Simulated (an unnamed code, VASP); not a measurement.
**HfF4 (C2/c) in two plane-wave programs**

One calculation is typed for both programs; each brings its own data sets. How far apart do they land? Of the first pair: The structure shown is the start of the unnamed-code relaxation below; VASP solves that cell, so the two are compared at the walk's first step.

Program: the unnamed code. Level of theory: plane waves, with VASP 6.6.1 beside it; LDA. Results are calculated unless marked as measured.

## (1) Set-up

The structure is monoclinic, space group C2/c (No. 15). Conventional cell: a = 11.678 Å, b = 9.851 Å, c = 7.631 Å, α = 90.00°, β = 126.14°, γ = 90.00°. Nearest to Hf lie 8 F at 2.05 to 2.16 Å. Hf has 8 F at 2.04 to 2.12 Å nearest. F has 2 Hf at 2.04 to 2.08 Å nearest. Nearest to F lie 2 Hf at 2.08 to 2.16 Å. F has 2 Hf at 2.12 Å nearest. F has 2 Hf at 2.05 to 2.07 Å nearest. Farther neighbours and most contacts between anions are not listed.

## (2) the unnamed code: relaxation, LDA

The unnamed code runs on its default PAW (the set named soft_2) files.

The two programs are compared at the cell with which this relaxation starts, whose forces are those of its first step.

input.yaml

```yaml
crystal:
  lattice:
    - [5.8388612, -4.9256247, 0.0]
    - [5.8388612, 4.9256247, 0.0]
    - [-4.5003578, 0.0, 6.1626035]
  atoms:
    - { symbol: Hf, position: [0.78587223, 0.21412777, 0.25] }
    - { symbol: Hf, position: [0.21412777, 0.78587223, 0.75] }
    - { symbol: Hf, position: [0.63424177, 0.77685535, 0.33352827] }
    - { symbol: Hf, position: [0.22314465, 0.36575823, 0.16647173] }
    - { symbol: Hf, position: [0.36575823, 0.22314465, 0.66647173] }
    - { symbol: Hf, position: [0.77685535, 0.63424177, 0.83352827] }
    - { symbol: F, position: [0.74193764, 0.68279756, 0.10664324] }
    - { symbol: F, position: [0.31720244, 0.25806236, 0.39335676] }
    - { symbol: F, position: [0.25806236, 0.31720244, 0.89335676] }
    - { symbol: F, position: [0.68279756, 0.74193764, 0.60664324] }
    - { symbol: F, position: [0.59852471, 0.18313963, 0.92467262] }
    - { symbol: F, position: [0.81686037, 0.40147529, 0.57532738] }
    - { symbol: F, position: [0.60669625, 0.39330375, 0.75] }
    - { symbol: F, position: [0.39330375, 0.60669625, 0.25] }
    - { symbol: F, position: [0.49792343, 0.73938819, 0.78308668] }
    - { symbol: F, position: [0.26061181, 0.50207657, 0.71691332] }
    - { symbol: F, position: [0.50207657, 0.26061181, 0.21691332] }
    - { symbol: F, position: [0.73938819, 0.49792343, 0.28308668] }
    - { symbol: F, position: [0.2763615, 0.96970536, 0.64960466] }
    - { symbol: F, position: [0.03029464, 0.7236385, 0.85039534] }
    - { symbol: F, position: [0.7236385, 0.03029464, 0.35039534] }
    - { symbol: F, position: [0.96970536, 0.2763615, 0.14960466] }
    - { symbol: F, position: [0.5, 0.0, 0.5] }
    - { symbol: F, position: [0.0, 0.5, 0.0] }
    - { symbol: F, position: [0.93686031, 0.82875857, 0.5443058] }
    - { symbol: F, position: [0.17124143, 0.06313969, 0.9556942] }
    - { symbol: F, position: [0.06313969, 0.17124143, 0.4556942] }
    - { symbol: F, position: [0.82875857, 0.93686031, 0.0443058] }
    - { symbol: F, position: [0.18313963, 0.59852471, 0.42467262] }
    - { symbol: F, position: [0.40147529, 0.81686037, 0.07532738] }
basis:
  ecutwfc: 420
  xc_grid: 2
hamiltonian:
  xc: lda
kpoints:
  mp_grid: { grid: [4, 4, 5] }
scf:
  occupations: { method: fermi_dirac, width: 0.01 }
  max_iter: 150
output:
  forces: true
  stress: true
relax:
  f_tol: 0.01
  max_steps: 60
  cell: {}
checkpoint:
  write: "../lda.run"
  compress: false
  write_wavefunctions: false
  write_every: 100000
```

Command:

```
> dft run input.yaml --threads 4 --pin off --max-ram 5652MiB --backend cpu --events-out ev --progress --plain --runs-dir out
```

Numbers of over 12 decimals in the logs are rounded to 6 here.

The log of the run:

```text
Engine: dft, aarch64-unknown-linux-gnu
Pseudopotentials: kind: paw
Pseudopotential: Hf, paw, valence charge 26, recommended cutoff 420 eV (normal), Hf.paw
Pseudopotential: F, paw, valence charge 7, recommended cutoff 420 eV (normal), F.paw
Functional definition: SPW92
  exchange = slater_x
  correlation = pw_c
Crystal: 30 atoms, lattice volume = 354.473 Å³
Basis set: ecut = 420 eV, 6971 PW (Γ), exchange–correlation on 108×108×108 points (8 copies of the dense FFT grid, shifted against one another)
Bands: 195, of which v1, the nominal top of the filled ones, is band 162 counted from 1 (161 counted from 0)
Symmetry: 4 space group operations
Space group: C2/c (ITA 15), of the structure as read, at distance tolerance 7.1e-5 Å
k-points: 27 of 80
Non-local potential: Hf, projectors of the file, l = 0: 3, l = 1: 2, l = 2: 2, l = 3: 3
Non-local potential: F, projectors of the file, l = 0: 2, l = 1: 2, l = 2: 1
PAW form: soft (Blöchl's): semilocal exchange-correlation on the pseudo side does not see the compensation charge
PAW frozen core: Hf, regenerated for the run's functional, and the local potential with it (the file was generated under x = pbe(κ = 0.804, μ = 0.219515), c = pbe(β = 0.066725))
PAW frozen core: F, regenerated for the run's functional, and the local potential with it (the file was generated under x = pbe(κ = 0.804, μ = 0.219515), c = pbe(β = 0.066725))
PAW one-centre angular grid: Hf, 590 points (default); XC on 64 Gauss nodes
PAW one-centre angular grid: F, 110 points (default); XC on 64 Gauss nodes
Initial density: superposition of atomic densities (neutral atoms: chi_scale 0, normalization atom), corrected by the library's trained network
Initial wavefunctions: pseudopotential atomic-orbital guess
Functional: x = slater, c = lda
SCF iter   1: F=—  HF=-111958.727567 eV  |F-HF|=—  |Δ(HF+E_count)|=         —  Δρ=2.14e-2  dr2=1.13e0  ethr=1.77e-3  ⟨swp⟩=6.0  Hψ=16501  notcnv=0  defer=594
preconditioner: auto → Resta (q_TF=auto, 2.688 Å⁻¹)  ε∞=4.5  [insulator: Δε(μ)=5.061 eV  Ē_g=18.634 eV  σ=0.010 eV  W_gap=1.00  n_scr=118 (ndim 8)  ℏωp=34.8 eV  f_vac=0.193  D(μ)=0.00/eV (n_scr^D=0)  ε∞_Penn≈4.5]
SCF iter   2: F=—  HF=-111958.409607 eV  |F-HF|=—  |Δ(HF+E_count)|=   3.18e-1  Δρ=4.49e-3  dr2=2.57e-2  ethr=3.47e-4  ⟨swp⟩=2.0  Hψ=8067  notcnv=0  defer=729
SCF iter   3: F=—  HF=-111958.402603 eV  |F-HF|=—  |Δ(HF+E_count)|=   7.00e-3  Δρ=2.20e-3  dr2=9.76e-3  ethr=7.92e-6  ⟨swp⟩=2.0  Hψ=7776  notcnv=0  defer=729
SCF iter   4: F=—  HF=-111958.401105 eV  |F-HF|=—  |Δ(HF+E_count)|=   1.50e-3  Δρ=6.43e-4  dr2=1.35e-3  ethr=3.01e-6  ⟨swp⟩=2.0  Hψ=7776  notcnv=0  defer=729
SCF iter   5: F=—  HF=-111958.399976 eV  |F-HF|=—  |Δ(HF+E_count)|=   1.13e-3  Δρ=1.97e-4  dr2=1.64e-4  ethr=4.17e-7  ⟨swp⟩=2.0  Hψ=7600  notcnv=0  defer=729
SCF iter   6: F=—  HF=-111958.399996 eV  |F-HF|=—  |Δ(HF+E_count)|=   2.06e-5  Δρ=9.86e-5  dr2=2.70e-5  ethr=5.07e-8  ⟨swp⟩=2.0  Hψ=8910  notcnv=0  defer=729
SCF iter   7: F=—  HF=-111958.400396 eV  |F-HF|=—  |Δ(HF+E_count)|=   4.00e-4  Δρ=4.06e-5  dr2=3.88e-6  ethr=8.35e-9  ⟨swp⟩=2.0  Hψ=8262  notcnv=0  defer=729
SCF iter   8: F=—  HF=-111958.400396 eV  |F-HF|=—  |Δ(HF+E_count)|=   4.97e-7  Δρ=8.79e-6  dr2=4.00e-7  ethr=1.20e-9  ⟨swp⟩=2.0  Hψ=8910  notcnv=0  defer=729
SCF iter   9: F=-111958.400396 eV  HF=-111958.400396 eV  |F-HF|=1.56e-8  |Δ(HF+E_count)|=   1.40e-7  Δρ=3.04e-6  dr2=3.99e-8  ethr=3.09e-11  ⟨swp⟩=4.2  Hψ=18374  notcnv=0
SCF 1 converged in 9 iterations: F = -111958.400396 eV  dr2 = 3.99e-8
  greatest PAW one-centre occupation: 0.999 electrons in one spin orbital (limit 2), on the Hf atom at site 5 (counted from 0), in its partial waves of l = 3
relax step   1: F+E_penalty+E_count = -111958.40039598 eV  Δ(F+E_penalty+E_count) = +0.000e0 eV  max|allowed force component| = 6.436e-2 eV/Å  Δτ_max = 0.0000 Å  P = -3.192 GPa  Ω = 354.473 Å³  (9 SCF iters, dr2 threshold 1.00e-7 eV, accepted)
[...]
relax step   6: F+E_penalty+E_count = -111958.47144473 eV  Δ(F+E_penalty+E_count) = -4.161e-3 eV  max|allowed force component| = 1.944e-3 eV/Å  Δτ_max = 0.0027 Å  P = -0.011 GPa  Ω = 347.910 Å³  energy of the carried Pulay correction = +3.757e-3 eV  (6 SCF iters, dr2 threshold 1.50e-7 eV, accepted)
[...]
relax step   7: F+E_penalty+E_count = -111958.46741703 eV  Δ(F+E_penalty+E_count) = +4.028e-3 eV  max|allowed force component| = 1.950e-3 eV/Å  Δτ_max = 0.0000 Å  P = -0.022 GPa  Ω = 347.910 Å³  stress off target by 2.38e-2 GPa  SCF on the basis re-selected at this cell (its energy is not comparable with the rows above)  (6 SCF iters)
basis re-selected at this cell: Δ(F+E_penalty+E_count) = +4.028e-3 eV, ΔP = -0.011 GPa vs the last step (what re-selecting the basis moved, of the pressure what is left beyond the Pulay correction that the steps carried, after the strain that the cell walked since its last selection, with what the two solves' SCF thresholds leave and, on support functions, any second-order correction that the steps lacked; it is no m [...]
SCF converged after 6 iterations
Free energy (F): -111958.467417 eV
Harris-Foulkes:  -111958.467417 eV  (|F-HF|=5.82e-11)
Internal energy: -111958.467417 eV  (E = F + TS)
E sigma→0 (E₀):  -111958.467417 eV
Fermi energy:    8.953361 eV
--- Per-component energies (eV) ---
  E_band       = -1790.835654
  E_kinetic    = 7435.409688
  E_local      = -53902.612312  (includes V_loc(G=0)·N_el)
  E_nonlocal   = -5564.503669
  E_hartree    = 23673.058423
  E_xc         = -3644.498449
  E_vxc        = -4006.733687  (∫ρ·V_xc dr)
  E_paw        = -44611.379768  (= ΣΔE_a)
  E_vpaw       = 6901.440219  (= ΣTr[D̂ρ^β])
  E_aug_tail   = 0.048772  (compensation charges beyond the density's cutoff)
  E_ewald      = -35361.451600
  E_core_change = 17.461497  (= ΣΔE_core)
  E_smearing   = -0.000000  (= −TS)
  E_closure    = 0.000000  (closes the sum)
  Σ components = -111958.467417   (vs F -111958.467417, Δ=0.00e0)
--- Forces (eV/Å), atoms counted from 1 ---
  atom   1  Hf    -0.00000000     0.00195048     0.00000000
  atom   2  Hf     0.00000000    -0.00195048     0.00000000
  atom   3  Hf    -0.00118892    -0.00115590    -0.00115971
  atom   4  Hf     0.00118892    -0.00115590     0.00115971
  atom   5  Hf     0.00118892     0.00115590     0.00115971
  atom   6  Hf    -0.00118892     0.00115590    -0.00115971
  atom   7  F      0.00001792     0.00076601     0.00034716
  atom   8  F     -0.00001792     0.00076601    -0.00034716
  atom   9  F     -0.00001792    -0.00076601    -0.00034716
  atom  10  F      0.00001792    -0.00076601     0.00034716
  atom  11  F      0.00006455    -0.00018814     0.00017257
  atom  12  F     -0.00006455    -0.00018814    -0.00017257
  atom  13  F     -0.00000000    -0.00024424     0.00000000
  atom  14  F      0.00000000     0.00024424    -0.00000000
  atom  15  F     -0.00037015     0.00001241     0.00032588
  atom  16  F      0.00037015     0.00001241    -0.00032588
  atom  17  F      0.00037015    -0.00001241    -0.00032588
  atom  18  F     -0.00037015    -0.00001241     0.00032588
  atom  19  F     -0.00013175    -0.00017773    -0.00021540
  atom  20  F      0.00013175    -0.00017773     0.00021540
  atom  21  F      0.00013175     0.00017773     0.00021540
  atom  22  F     -0.00013175     0.00017773    -0.00021540
  atom  23  F     -0.00000000     0.00000000     0.00000000
  atom  24  F      0.00000000     0.00000000     0.00000000
  atom  25  F     -0.00036266     0.00057868    -0.00035581
  atom  26  F      0.00036266     0.00057868     0.00035581
  atom  27  F      0.00036266    -0.00057868     0.00035581
  atom  28  F     -0.00036266    -0.00057868    -0.00035581
  atom  29  F      0.00006455     0.00018814     0.00017257
  atom  30  F     -0.00006455     0.00018814    -0.00017257
  max |Σ_I F_I| component: 9.22e-19 eV/Å
--- Stress (GPa, compression-positive) ---
       -0.021288       0.000000      -0.001772
        0.000000      -0.022181      -0.000000
       -0.001772      -0.000000      -0.022587
  P = ⅓ Tr σ = -0.0220 GPa (-0.220 kbar)
--- Relaxed structure (5 steps of the walk, 5 accepted, 2 SCFs on fresh bases) ---
  F+E_penalty+E_count = -111958.46741703 eV   max|allowed force component| = 1.950e-3 eV/Å   (the final SCF, on the basis selected at the relaxed cell)
  cell:  # Å, volume = 347.9101 Å³
    - [5.802355, -4.897576, -0.00458177]
    - [5.802355, 4.897576, -0.00458177]
    - [-4.477056, -8.361275483384193e-18, 6.124948]
  atoms:
    - { symbol: Hf, position: [0.785978, 0.214022, 0.250000] }
    - { symbol: Hf, position: [0.214022, 0.785978, 0.750000] }
    - { symbol: Hf, position: [0.633845, 0.776611, 0.332821] }
    - { symbol: Hf, position: [0.223389, 0.366155, 0.167179] }
    - { symbol: Hf, position: [0.366155, 0.223389, 0.667179] }
    - { symbol: Hf, position: [0.776611, 0.633845, 0.832821] }
    - { symbol: F, position: [0.741612, 0.682242, 0.105794] }
    - { symbol: F, position: [0.317758, 0.258388, 0.394206] }
    - { symbol: F, position: [0.258388, 0.317758, 0.894206] }
    - { symbol: F, position: [0.682242, 0.741612, 0.605794] }
    - { symbol: F, position: [0.599281, 0.182452, 0.925595] }
    - { symbol: F, position: [0.817548, 0.400719, 0.574405] }
    - { symbol: F, position: [0.607558, 0.392442, 0.750000] }
    - { symbol: F, position: [0.392442, 0.607558, 0.250000] }
    - { symbol: F, position: [0.497962, 0.738898, 0.782377] }
    - { symbol: F, position: [0.261102, 0.502038, 0.717623] }
    - { symbol: F, position: [0.502038, 0.261102, 0.217623] }
    - { symbol: F, position: [0.738898, 0.497962, 0.282377] }
    - { symbol: F, position: [0.276920, 0.969934, 0.650339] }
    - { symbol: F, position: [0.030066, 0.723080, 0.849661] }
    - { symbol: F, position: [0.723080, 0.030066, 0.349661] }
    - { symbol: F, position: [0.969934, 0.276920, 0.150339] }
    - { symbol: F, position: [0.5, -5.551115123125783e-17, 0.500000] }
    - { symbol: F, position: [-3.9302328752599536e-17, 0.500000, 0] }
    - { symbol: F, position: [0.936127, 0.829717, 0.544160] }
    - { symbol: F, position: [0.170283, 0.063873, 0.955840] }
    - { symbol: F, position: [0.063873, 0.170283, 0.455840] }
    - { symbol: F, position: [0.829717, 0.936127, 0.044160] }
    - { symbol: F, position: [0.182452, 0.599281, 0.425595] }
    - { symbol: F, position: [0.400719, 0.817548, 0.074405] }
```

The job ended after 4.6 min (4 threads of Arm Neoverse V2, shared host).

[end of part 1 of 3]

[Lines on the potential files, build, host, timing and source positions are cut from VASP's logs without a mark.]

[Logs are printed without paths, hosts, clocks, repeated set-up lines and the standing remarks that a program may print on its own settings, such as how far it seeks lower states.]

[Hosts, paths, dates, database ids (printed as entryN), source tags and the programs' standing remarks are cut or masked in the printed files.]

[VASP runs that did not converge can be left out without a line of their own.]
